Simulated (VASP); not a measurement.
# Mg2Rh (I4/mmm) in VASP: notebook

Mg2Rh is run at these levels: PBEsol; tasks: single point.

Program: VASP 6.6.1. These are calculated values, not measurements. Logs are shortened: lines on timing, memory, paths and dates and some standing lists are left out, and cuts for length are marked.

**1. The cell of the first run**

The structure is tetragonal, space group I4/mmm (No. 139). The conventional cell has a = 3.172 Å, b = 3.172 Å, c = 10.109 Å, α = 90.00°, β = 90.00°, γ = 90.00°. Mg (site symmetry 4mm) has 5 Rh at 2.67 to 3.61 Å and 9 Mg at 2.89 to 3.17 Å within 3.7 Å. Within 3.7 Å of Rh (site symmetry 4/mmm) lie 10 Mg at 2.67 to 3.61 Å and 4 Rh at 3.17 Å.

**2. Single point, PBEsol**

INCAR

```
SYSTEM = Mg2Rh
PREC     = Accurate       ! precision mode
ENCUT    = 520            ! plane-wave cutoff, eV
EDIFF    = 1E-7           ! SCF threshold, eV
ISMEAR   = 0              ! smearing method
SIGMA    = 0.1            ! smearing width, eV
LREAL    = .FALSE.        ! projectors in reciprocal space
LASPH    = .TRUE.         ! aspherical terms in the spheres
NELM     = 100            ! most SCF steps
ALGO     = Fast           ! electronic algorithm
ISIF     = 2              ! what is computed and relaxed
LWAVE    = .FALSE.        ! write WAVECAR
LCHARG   = .TRUE.         ! write CHGCAR
GGA      = PS             ! functional
LELF     = .TRUE.         ! ELF
LVHAR    = .TRUE.       
NBANDS   = 16             ! bands
```

KPOINTS

```
Automatic mesh
0
G
  8 8 8
  0 0 0
```

POSCAR

```
Mg2Rh
1.0
   -1.5859504672      1.5859504672      5.0542939461
    1.5859504672     -1.5859504672      5.0542939461
    1.5859504672      1.5859504672     -5.0542939461
Mg Rh
2 1
Direct
    0.6428177000      0.6428177000      0.0000000000
    0.3571823000      0.3571823000      0.0000000000
    0.0000000000      0.0000000000      0.0000000000
```

Potentials or basis: VASP PAW PBE potentials, release 64 (Mg, Rh_pv).

Launch:

```bash
> cat potpaw_PBE.64/Mg/POTCAR potpaw_PBE.64/Rh_pv/POTCAR > POTCAR
> mpirun -np 1 vasp_std > vasp.out
```

OUTCAR:

```text
SYSTEM = Mg2Rh
   PREC = Accurate
   ENCUT = 520
   EDIFF = 1E-7
   ISMEAR = 0
   LREAL = .FALSE.
   LASPH = .TRUE.
   NELM = 100
   ISIF = 2
   GGA = PS

 ion  position               nearest neighbor table
   1  0.643  0.643  0.000-   3 2.67   3 2.67   3 2.67   3 2.67   2 2.89   2 3.12   2 3.12   2 3.12
                             2 3.12
   2  0.357  0.357  0.000-   3 2.67   3 2.67   3 2.67   3 2.67   1 2.89   1 3.12   1 3.12   1 3.12
                             1 3.12
   3  0.000  0.000  0.000-   1 2.67   1 2.67   1 2.67   2 2.67   1 2.67   2 2.67   2 2.67   2 2.67

  LATTYP: Found a body centered tetragonal cell.
 ALAT       =     3.1719009344
 C/A-ratio  =     3.1869179086

  Lattice vectors:

 A1 = (  -1.5859504672,   1.5859504672,   5.0542939461)
 A2 = (   1.5859504672,  -1.5859504672,   5.0542939461)
 A3 = (   1.5859504672,   1.5859504672,  -5.0542939461)

Analysis of symmetry for initial positions (statically):
=====================================================================
 Subroutine PRICEL returns:
 Original cell was already a primitive cell.

 Routine SETGRP: Setting up the symmetry group for a
 body centered tetragonal supercell.

 Subroutine GETGRP returns: Found 16 space group operations
 (whereof 16 operations were pure point group operations)
 out of a pool of 16 trial point group operations.

The static configuration has the point symmetry D_4h.

Analysis of symmetry for dynamics (positions and initial velocities):
=====================================================================
 Subroutine PRICEL returns:
 Original cell was already a primitive cell.

 Routine SETGRP: Setting up the symmetry group for a
 body centered tetragonal supercell.

 Subroutine GETGRP returns: Found 16 space group operations
 (whereof 16 operations were pure point group operations)
 out of a pool of 16 trial point group operations.

The dynamic configuration has the point symmetry D_4h.

 Subroutine INISYM returns: Found 16 space group operations
 (whereof 16 operations are pure point group operations),
 and found     1 'primitive' translations

----------------------------------------------------------------------------------------

                                     Primitive cell

  volume of cell :      50.8510

  direct lattice vectors                    reciprocal lattice vectors
    -1.585950467  1.585950467  5.054293946     0.000000000  0.315268358  0.098925786
[... 91 lines left out ...]
   NSW    =      0    number of steps for IOM
   IBRION =     -1    ionic relax: 0-MD 1-quasi-New 2-CG
   NFREE  =      0    steps in history (QN), initial steepest desc. (CG)
   ISIF   =      2    stress and relaxation
   ISYM   =      2    0-nonsym 1-usesym 2-fastsym
   POTIM  = 0.5000    time-step for ionic-motion
   TEBEG  =    0.0;   TEEND  =   0.0 temperature during run
   PSTRESS=    0.0 pullay stress
   NELECT =      19.0000    total number of electrons
   NUPDOWN=      -1.0000    fix difference up-down
   EMIN   =  10.00;   EMAX   =-10.00  energy-range for DOS
   EFERMI =   0.00;   METHOD = LEGACY
   ISMEAR =     0;   SIGMA  =   0.10  broadening in eV -4-tet -1-fermi 0-gaus
   EFERMI_NEDOS =   21; number of points for ismear=-14 and -15
   IALGO  =     68    algorithm
   IMIX   =      4    mixing-type and parameters
     AMIX     =   0.40;   BMIX     =  1.00
     AMIX_MAG =   1.60;   BMIX_MAG =  1.00
  volume/ion in A,a.u.               =      16.95       114.39
  Fermi-wavevector in a.u.,A,eV,Ry     =   1.179124  2.228221 18.916632  1.390333
  Thomas-Fermi vector in A             =   2.315440
   LORBIT       =      0    0 simple, 1 ext, 2 COOP (PROOUT), +10 PAW based schemes
   GGA     = PS    functional components
   LHFCALC =     F    Hartree Fock is set to
   AEXX    =    0.0000 exact exchange contribution
   IVDW    =     0    specifies the selected vdW correction
   LEPSILON=     F    determine dielectric tensor
   LRPA    =     F    only Hartree local field effects (RPA)
 non-spin polarized calculation
 RMM-DIIS sequential band-by-band and
 Gauss-broadening in eV      SIGMA  =   0.10
  energy-cutoff  :      520.00
  volume of cell :       50.85
 maximum number of plane-waves:      1392
 NGX is ok and might be reduce to    42
   NGX = 21   NGY = 21   NGZ = 21

 number of electron      19.0000001 magnetization

 Free energy of the ion-electron system (eV)
  ---------------------------------------------------
  ext. energy  EPLUGINS =         0.00000000
  ---------------------------------------------------
  free energy    TOTEN  =       -12.70124568 eV

  energy without entropy =      -12.69465660  energy(sigma->0) =      -12.69795114

 E-fermi :   5.2182     XC(G=0): -10.5541

 val. band max:        5.2128253994   @ k =   0.3750   0.2500   0.0000
 cond. band min:       5.2561082504   @ k =  -0.1250   0.2500   0.1250
 fundamental gap:      0.0432828510
 Fermi energy:         5.2182395233

 k-point     1 :       0.0000    0.0000    0.0000
  band No.  band energies     occupation
      1     -40.2844      2.00000
      2     -40.2844      2.00000
      3     -40.2515      2.00000
      4      -1.9924      2.00000
      5       1.5928      2.00000
      6       2.2439      2.00000
[... 433 lines left out ...]
      3     -40.2419      2.00000
      4       1.8099      2.00000
      5       1.9653      2.00000
      6       2.8243      2.00000
[... 8 lines left out ...]
     15      12.7972      0.00000
     16      14.6085      0.00000

 [... further k-points ...]

------------------------ aborting loop because EDIFF is reached ----------------------------------------

  FORCE on cell =-STRESS in cart. coord.  units (eV):
  Direction    XX          YY          ZZ          XY          YZ          ZX
  --------------------------------------------------------------------------------------
  -------------------------------------------------------------------------------------
  Total       -0.3133382     -0.3133382      0.0369344      0.0000000      0.0000000     -0.0000000
  in kB       -9.8724325     -9.8724325      1.1637017      0.0000000      0.0000000     -0.0000000
  external PRESSURE =      -6.1937211 kB  Pullay stress =       0.0000000 kB

 VOLUME and BASIS-vectors are now :
 -----------------------------------------------------------------------------
  energy-cutoff  :      520.00
  volume of cell :       50.85
      direct lattice vectors                 reciprocal lattice vectors
    -1.585950467  1.585950467  5.054293946     0.000000000  0.315268358  0.098925786
     1.585950467 -1.585950467  5.054293946     0.315268358  0.000000000  0.098925786
     1.585950467  1.585950467 -5.054293946     0.315268358  0.315268358  0.000000000

 POSITION                                       TOTAL-FORCE (eV/Angst)
 -----------------------------------------------------------------------------------
      0.00000      0.00000      6.49798        -0.000000     -0.000000      0.016094
      0.00000      0.00000      3.61061         0.000000      0.000000     -0.016094
      0.00000      0.00000      0.00000         0.000000      0.000000      0.000000
 -----------------------------------------------------------------------------------
    total drift:                                0.000000      0.000000      0.000000

  FREE ENERGIE OF THE ION-ELECTRON SYSTEM (eV)
  ---------------------------------------------------
  free  energy   TOTEN  =       -12.7012456797 eV

  energy  without entropy=      -12.6946565962  energy(sigma->0) =      -12.69795114
```

Wall time 3.6 min (1 thread of Intel Xeon 8259CL, shared host); peak memory 0.28 GiB.

Results:

| Property | Result |
| --- | --- |
| Free energy | -12.7012 eV |
| Pressure | -0.6 GPa |
| Largest force | 0.016 eV/Å |
| Band gap on the k mesh | zero (an odd number of electrons rules out a gap without spin polarisation) |

Forces on the atoms (eV/Å):
```
Mg   0.000  0.000  0.016
Mg   0.000  0.000 -0.016
Rh   0.000  0.000  0.000
```

Caveat: the PAW data sets were made with another functional, which shifts forces and pressure a little.

**3. Single point, PBEsol (biaxial strain in the a-b plane: -1.0 %)**

INCAR

```
SYSTEM = Mg2Rh
  PREC = Accurate
  ENCUT = 520
  EDIFF = 1E-7
  ISMEAR = 0
  SIGMA = 0.1
  LREAL = .FALSE.
  LASPH = .TRUE.
  NELM = 60
  ALGO = Fast
  ISIF = 2
  LWAVE = .FALSE.
  LCHARG = .TRUE.
  GGA = PS
  LELF = .TRUE.
  LVHAR = .TRUE.
  NBANDS = 28
```

KPOINTS

```
Automatic mesh
0
G
  12 12 4
  0 0 0
```

POSCAR

```
Mg2Rh
1.0
    3.1361082836      0.0000000000      0.0000000000
    0.0000000000      3.1361082836      0.0000000000
    0.0000000000      0.0000000000     10.1009687337
Mg Rh
4 2
Direct
    0.5000000000      0.5000000000      0.1433265907
    0.0000000000      0.0000000000      0.3566734093
    0.0000000000      0.0000000000      0.6433265907
    0.5000000000      0.5000000000      0.8566734093
    0.0000000000      0.0000000000      0.0000000000
    0.5000000000      0.5000000000      0.5000000000
```

Potentials or basis: VASP PAW PBE potentials, release 64 (Mg, Rh_pv).

Launch:

```bash
> cat potpaw_PBE.64/Mg/POTCAR potpaw_PBE.64/Rh_pv/POTCAR > POTCAR
> mpirun -np 1 vasp_std > vasp.out
```

It took 5.3 min on 1 thread of Intel Xeon 8259CL, shared host; peak memory 0.35 GiB.

The run converged. Its results:

```yaml
Free_energy: -25.3897 eV
Pressure: 1.5 GPa
Largest_force: 0.012 eV/Å
Band_gap_on_the_k_mesh: zero (bands 19 and 20 overlap by 2.49 eV)
```

Forces on the atoms (eV/Å):
```
Mg   0.000  0.000  0.012
Mg   0.000  0.000 -0.012
Mg   0.000  0.000  0.012
Mg   0.000  0.000 -0.012
Rh   0.000  0.000  0.000
Rh   0.000  0.000  0.000
```

Stress tensor (GPa, compression positive):
```
1.86 0.00 0.00
0.00 1.86 0.00
0.00 0.00 0.86
```

Levels at points of the mesh, in eV from the Fermi level:
| k point | band 16 | band 17 | band 18 | band 19 | band 20 | band 21 | band 22 | band 23 |
| --- | --- | --- | --- | --- | --- | --- | --- | --- |
| (0.00, 0.00, 0.00) | -1.11 | -1.11 | -0.92 | -0.57 | -0.56 | 1.22 | 5.55 | 7.38 |
| (0.50, 0.00, 0.00) | -1.59 | -0.99 | -0.99 | -0.95 | -0.95 | 0.88 | 0.88 | 3.20 |
| (0.50, 0.50, 0.00) | 0.01 | 0.28 | 0.28 | 1.49 | 1.49 | 2.26 | 2.26 | 2.98 |
| (0.00, 0.00, 0.50) | -1.13 | -1.13 | -1.13 | -0.57 | -0.57 | 3.27 | 3.27 | 7.75 |
| (0.50, 0.00, 0.50) | -1.59 | -0.99 | -0.99 | -0.39 | -0.39 | 0.74 | 0.74 | 2.80 |
| (0.50, 0.50, 0.50) | 0.28 | 0.60 | 0.60 | 0.60 | 0.60 | 2.38 | 2.38 | 2.91 |

Caveat: the cell differs from its parent crystal (biaxial strain in the a-b plane: -1.0 %); the PAW data sets were made with another functional, which shifts forces and pressure a little.

**4. Single point, PBEsol (biaxial strain in the a-b plane: -1.0 %, then relaxed in part)**

INCAR

```
  ALGO = Fast
  EDIFF = 1E-6
  ENCUT = 520
  GGA = PS
  ISIF = 2
  ISMEAR = 0
  LASPH = T
  LCHARG = F
  LREAL = F
  LWAVE = F
  NBANDS = 28
  NELM = 60
  PREC = Accurate
  SIGMA = 0.1
```

KPOINTS

```
k-points
0
Gamma
  12 12 4
```

POSCAR

```
Mg2Rh
1.0
    3.1361082836      0.0000000000      0.0000000000
    0.0000000000      3.1361082836      0.0000000000
    0.0000000000      0.0000000000     10.2366664123
Mg Rh
4 2
Direct
    0.5000000000      0.5000000000      0.1422648355
    0.0000000000      0.0000000000      0.3577351645
    0.0000000000      0.0000000000      0.6422648355
    0.5000000000      0.5000000000      0.8577351645
    0.0000000000      0.0000000000      0.0000000000
    0.5000000000      0.5000000000      0.5000000000
```

Launch:

```bash
> cat potpaw_PBE.64/Mg/POTCAR potpaw_PBE.64/Rh_pv/POTCAR > POTCAR
> mpirun -np 1 vasp_std > vasp.out
```

Wall time 4.5 min (1 thread of Intel Xeon 8259CL, shared host); peak memory 0.35 GiB.

Results (log left out):

| Item | Value |
| --- | --- |
| Free energy | -25.3931 eV |
| Pressure | 0.7 GPa |
| Band gap on the k mesh | zero (bands 19 and 20 overlap by 2.50 eV) |

Stress tensor (GPa, compression positive):
```
 1.10  0.00  0.00
 0.00  1.10  0.00
 0.00  0.00 -0.04
```

Levels at points of the mesh, in eV from the Fermi level:
| k point | band 16 | band 17 | band 18 | band 19 | band 20 | band 21 | band 22 | band 23 |
| --- | --- | --- | --- | --- | --- | --- | --- | --- |
| (0.00, 0.00, 0.00) | -1.08 | -1.08 | -1.02 | -0.53 | -0.53 | 1.09 | 5.28 | 7.46 |
| (0.50, 0.00, 0.00) | -1.55 | -0.96 | -0.96 | -0.94 | -0.94 | 0.89 | 0.89 | 3.12 |
| (0.50, 0.50, 0.00) | 0.08 | 0.32 | 0.32 | 1.50 | 1.50 | 2.31 | 2.31 | 2.98 |
| (0.00, 0.00, 0.50) | -1.10 | -1.10 | -1.10 | -0.53 | -0.53 | 3.07 | 3.07 | 7.82 |
| (0.50, 0.00, 0.50) | -1.55 | -0.96 | -0.96 | -0.40 | -0.40 | 0.74 | 0.74 | 2.73 |
| (0.50, 0.50, 0.50) | 0.32 | 0.64 | 0.64 | 0.64 | 0.64 | 2.43 | 2.43 | 2.94 |

Caveat: the cell differs from its parent crystal (biaxial strain in the a-b plane: -1.0 %, then relaxed in part); the PAW data sets were made with another functional, which shifts forces and pressure a little.

**5. Single point, PBEsol (biaxial strain in the a-b plane: +1.0 %, then relaxed in part)**

INCAR

```
SYSTEM = Mg2Rh
ALGO = Fast ; EDIFF = 1E-6
ENCUT = 520 ; GGA = PS
ISIF = 2 ; ISMEAR = 0
LASPH = .True. ; LCHARG = .True.
LELF = .True. ; LREAL = .False.
LVHAR = .True. ; LWAVE = .False.
NBANDS = 28 ; NELM = 60
PREC = Accurate ; SIGMA = 0.1
```

KPOINTS

```
k-points
0
Gamma
  12 12 4
  0 0 0
```

POSCAR

```
Mg2Rh
1.0
    3.1994640065      0.0000000000      0.0000000000
    0.0000000000      3.1994640065      0.0000000000
    0.0000000000      0.0000000000      9.8862199017
Mg Rh
4 2
Direct
    0.5000000000      0.5000000000      0.1443452913
    0.0000000000      0.0000000000      0.3556547087
    0.0000000000      0.0000000000      0.6443452913
    0.5000000000      0.5000000000      0.8556547087
    0.0000000000      0.0000000000      0.0000000000
    0.5000000000      0.5000000000      0.5000000000
```

Launch:

```bash
> cat potpaw_PBE.64/Mg/POTCAR potpaw_PBE.64/Rh_pv/POTCAR > POTCAR
> mpirun -np 1 vasp_std > vasp.out
```

Run time: 4.8 min. Hardware: 1 thread of Intel Xeon 8259CL, shared host; peak memory 0.35 GiB.

Results (log left out):

| Item | Value |
| --- | --- |
| Free energy | -25.3904 eV |
| Pressure | -0.9 GPa |
| Band gap on the k mesh | zero (bands 19 and 20 overlap by 2.32 eV) |

Stress tensor (GPa, compression positive):
```
-1.33  0.00  0.00
 0.00 -1.33  0.00
 0.00  0.00 -0.03
```

Levels at points of the mesh, in eV from the Fermi level:
```
           k point  band 17  band 18  band 19  band 20  band 21  band 22
(0.00, 0.00, 0.00)    -1.16    -0.71    -0.71    -0.61     1.50     6.15
(0.50, 0.00, 0.00)    -1.06    -1.06    -0.89    -0.89     0.70     0.70
(0.50, 0.50, 0.00)     0.09     0.09     1.34     1.34     2.09     2.09
(0.00, 0.00, 0.50)    -1.19    -1.19    -0.71    -0.71     3.69     3.69
(0.50, 0.00, 0.50)    -1.06    -1.06    -0.36    -0.36     0.59     0.59
(0.50, 0.50, 0.50)     0.43     0.43     0.43     0.43     2.22     2.22
```

Caveat: the cell differs from its parent crystal (biaxial strain in the a-b plane: +1.0 %, then relaxed in part); the PAW data sets were made with another functional, which shifts forces and pressure a little.

**6. Summary**

```csv
cell,k mesh,further INCAR settings,gap on the mesh (eV),pressure (GPa),largest force (eV/Å)
"a = 5.530 Å, angles 146.7, 146.7, 47.9°, 3 atoms, atomic positions A",8 × 8 × 8,ALGO = Fast; EDIFF = 1e-07; NBANDS = 16,none,-0.6,0.02
"a = 3.136, b = 3.136, c = 10.101 Å, 6 atoms, atomic positions B",12 × 12 × 4,ALGO = Fast; EDIFF = 1e-07; NBANDS = 28,none,1.5,0.01
"a = 3.136, b = 3.136, c = 10.237 Å, 6 atoms, atomic positions C",12 × 12 × 4,ALGO = Fast; EDIFF = 1e-06; NBANDS = 28,none,0.7,-
"a = 3.199, b = 3.199, c = 9.886 Å, 6 atoms, atomic positions D",12 × 12 × 4,ALGO = Fast; EDIFF = 1e-06; NBANDS = 28,none,-0.9,-
```

Alike in all rows: task single point; level PBEsol; potentials or basis VASP PAW PBE potentials, release 64 (Mg, Rh_pv); no spin polarisation; cutoff (eV) 520; smearing gaussian 0.1 eV.

Caveats: the PAW data sets were made with another functional, which shifts forces and pressure a little.

Total energies depend on the potentials used, so only differences within one code and one set of settings carry meaning.

The gap in the log of VASP goes by the Fermi energy; the results here count the filled bands.